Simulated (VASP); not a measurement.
# ZrCu5 (F-43m) in VASP: a series of runs, part 2 of 2

VASP 6.6.1. Earlier steps stand in the parts before.

## 4. Single point, r2SCAN

This run uses another cell than the first one, of 14.06 Å³/atom.

The input, POSCAR:

```
ZrCu5
1.0
    0.0000000000      3.4810051300      3.4810051300
    3.4810051300      0.0000000000      3.4810051300
    3.4810051300      3.4810051300      0.0000000000
Zr Cu
1 5
Direct
    0.0000000000      0.0000000000      0.0000000000
    0.2500000000      0.2500000000      0.2500000000
    0.6241518625      0.6241518625      0.6241518625
    0.1275444125      0.6241518625      0.6241518625
    0.6241518625      0.6241518625      0.1275444125
    0.6241518625      0.1275444125      0.6241518625
```

The input, INCAR.step1:

```
  PREC = Accurate
  ENCUT = 520
  ISMEAR = -1
  SIGMA = 0.1
  LREAL = False
  LASPH = True
  NELM = 60
  NBANDS = 42
  GGA = PE
  ALGO = Normal
  EDIFF = 1E-4
  LWAVE = True
  LCHARG = False
```

The input, INCAR.step2:

```
  PREC = Accurate
  ENCUT = 520
  EDIFF = 1E-7
  ISMEAR = -1
  SIGMA = 0.1
  LREAL = False
  LASPH = True
  NELM = 60
  ALGO = Normal
  ISIF = 2
  LWAVE = False
  LCHARG = False
  METAGGA = R2SCAN
  LMIXTAU = True
  NBANDS = 42
  ISTART = 1
```

The input, KPOINTS:

```
regular mesh
0
Gamma
  9 9 9
```

Potentials or basis: VASP PAW PBE potentials, release 64 (Zr_sv, Cu).

Command:

```sh
$ cat potpaw_PBE.64/Zr_sv/POTCAR potpaw_PBE.64/Cu/POTCAR > POTCAR
$ cp INCAR.step1 INCAR
$ mpirun -np 1 vasp_std > vasp.out
$ cp INCAR.step2 INCAR
$ mpirun -np 1 vasp_std > vasp.out
```

OUTCAR:

```text
PREC = Accurate
   ENCUT = 520
   EDIFF = 1E-7
   ISMEAR = -1
   LREAL = False
   LASPH = True
   NELM = 60
   ISIF = 2
   METAGGA = R2SCAN
   ISTART = 1

 ion  position               nearest neighbor table
   1  0.000  0.000  0.000-   3 2.89   6 2.89   3 2.89   4 2.89   3 2.89   4 2.89   6 2.89   5 2.89
                             5 2.89   4 2.89   5 2.89   6 2.89   2 3.01   2 3.01   2 3.01   2 3.01
   2  0.250  0.250  0.250-   1 3.01   1 3.01   1 3.01   1 3.01
   3  0.624  0.624  0.624-   4 2.44   5 2.44   6 2.44   4 2.48   6 2.48   5 2.48   1 2.89   1 2.89
                             1 2.89
   4  0.128  0.624  0.624-   3 2.44   5 2.44   6 2.44   6 2.48   5 2.48   3 2.48   1 2.89   1 2.89
                             1 2.89
   5  0.624  0.624  0.128-   3 2.44   4 2.44   6 2.44   6 2.48   4 2.48   3 2.48   1 2.89   1 2.89
                             1 2.89
   6  0.624  0.128  0.624-   3 2.44   4 2.44   5 2.44   4 2.48   5 2.48   3 2.48   1 2.89   1 2.89
                             1 2.89

  LATTYP: Found a face centered cubic cell.
 ALAT       =     6.9620102600

  Lattice vectors:

 A1 = (   0.0000000000,   3.4810051300,   3.4810051300)
 A2 = (   3.4810051300,   0.0000000000,   3.4810051300)
 A3 = (   3.4810051300,   3.4810051300,   0.0000000000)
[... 180 lines left out ...]

  energy without entropy =      -77.51593258  energy(sigma->0) =      -77.56286813

 E-fermi :   7.7145     XC(G=0): -13.1451

 val. band max:        7.6806875353   @ k =   0.1111   0.0000   0.0000
 cond. band min:       7.7374113875   @ k =   0.2222   0.0000   0.0000
 fundamental gap:      0.0567238522
 Fermi energy:         7.7144620342

 k-point     1 :       0.0000    0.0000    0.0000
  band No.  band energies     occupation
      1     -43.5611      2.00000
      2     -20.8603      2.00000
      3     -20.8603      2.00000
      4     -20.8603      2.00000
      5      -1.2269      2.00000
      6       2.4444      2.00000
[... 1069 lines left out ...]
     41      15.8782      0.00000
     42      16.2067      0.00000

 [... further k-points ...]
[... 5 lines left out ...]
  --------------------------------------------------------------------------------------
  -------------------------------------------------------------------------------------
  Total       -3.9839172     -3.9839172     -3.9839172      0.0000000      0.0000000      0.0000000
  in kB      -75.6618394    -75.6618394    -75.6618394      0.0000000      0.0000000      0.0000000
  external PRESSURE =     -75.6618394 kB  Pullay stress =       0.0000000 kB

 VOLUME and BASIS-vectors are now :
 -----------------------------------------------------------------------------
  energy-cutoff  :      520.00
  volume of cell :       84.36
      direct lattice vectors                 reciprocal lattice vectors
     0.000000000  3.481005130  3.481005130    -0.143636674  0.143636674  0.143636674
     3.481005130  0.000000000  3.481005130     0.143636674 -0.143636674  0.143636674
     3.481005130  3.481005130  0.000000000     0.143636674  0.143636674 -0.143636674

 POSITION                                       TOTAL-FORCE (eV/Angst)
 -----------------------------------------------------------------------------------
      0.00000      0.00000      0.00000        -0.000000      0.000000     -0.000000
      1.74050      1.74050      1.74050        -0.000000      0.000000     -0.000000
      4.34535      4.34535      4.34535         0.003908      0.003908      0.003908
      4.34535      2.61666      2.61666         0.003908     -0.003908     -0.003908
      2.61666      2.61666      4.34535        -0.003908     -0.003908      0.003908
      2.61666      4.34535      2.61666        -0.003908      0.003908     -0.003908
 -----------------------------------------------------------------------------------
    total drift:                               -0.000003     -0.000003     -0.000003

  FREE ENERGIE OF THE ION-ELECTRON SYSTEM (eV)
  ---------------------------------------------------
  free  energy   TOTEN  =       -77.6098036923 eV

  energy  without entropy=      -77.5159325759  energy(sigma->0) =      -77.56286813
```

It took 5.2 min on 1 thread of Intel Xeon 6975P-C (Granite Rapids), shared host; peak memory 0.32 GiB.

Results:

```
Free energy            : -77.6098 eV
Pressure               : -7.6 GPa
Largest force          : 0.007 eV/Å
Band gap on the k mesh : zero (an odd number of electrons rules out a gap without spin polarisation)
```

Forces on the atoms (eV/Å):
```
Zr   0.000  0.000  0.000
Cu   0.000  0.000  0.000
Cu   0.004  0.004  0.004
Cu   0.004 -0.004 -0.004
Cu  -0.004 -0.004  0.004
Cu  -0.004  0.004 -0.004
```

Levels at points of the mesh, in eV from the Fermi level:
```tsv
k point	band 32	band 33	band 34	band 35	band 36	band 37
(0.00, 0.00, 0.00)	-1.06	-1.06	-0.16	0.25	0.25	3.54
```

Caveat: the cell stands under tension; the PAW data sets were made with another functional, which shifts forces and pressure a little.

## 5. The runs side by side

| cell | gap on the mesh (eV) | pressure (GPa) |
| --- | --- | --- |
| a = 4.860 Å, angles 60.0°, 6 atoms | none | -2.8 |
| a = 4.892 Å, angles 60.0°, 6 atoms | none | -5.3 |
| a = 4.923 Å, angles 60.0°, 6 atoms | none | -7.6 |

Alike in all rows: task single point; level r2SCAN; potentials or basis VASP PAW PBE potentials, release 64 (Zr_sv, Cu); no spin polarisation; k mesh 9 × 9 × 9; cutoff (eV) 520; smearing fermi-dirac 0.1 eV.

Caveats: the PAW data sets were made with another functional, which shifts forces and pressure a little; the cell stands under tension (at least some runs).

Absolute energies hang on the potentials; compare differences alone.
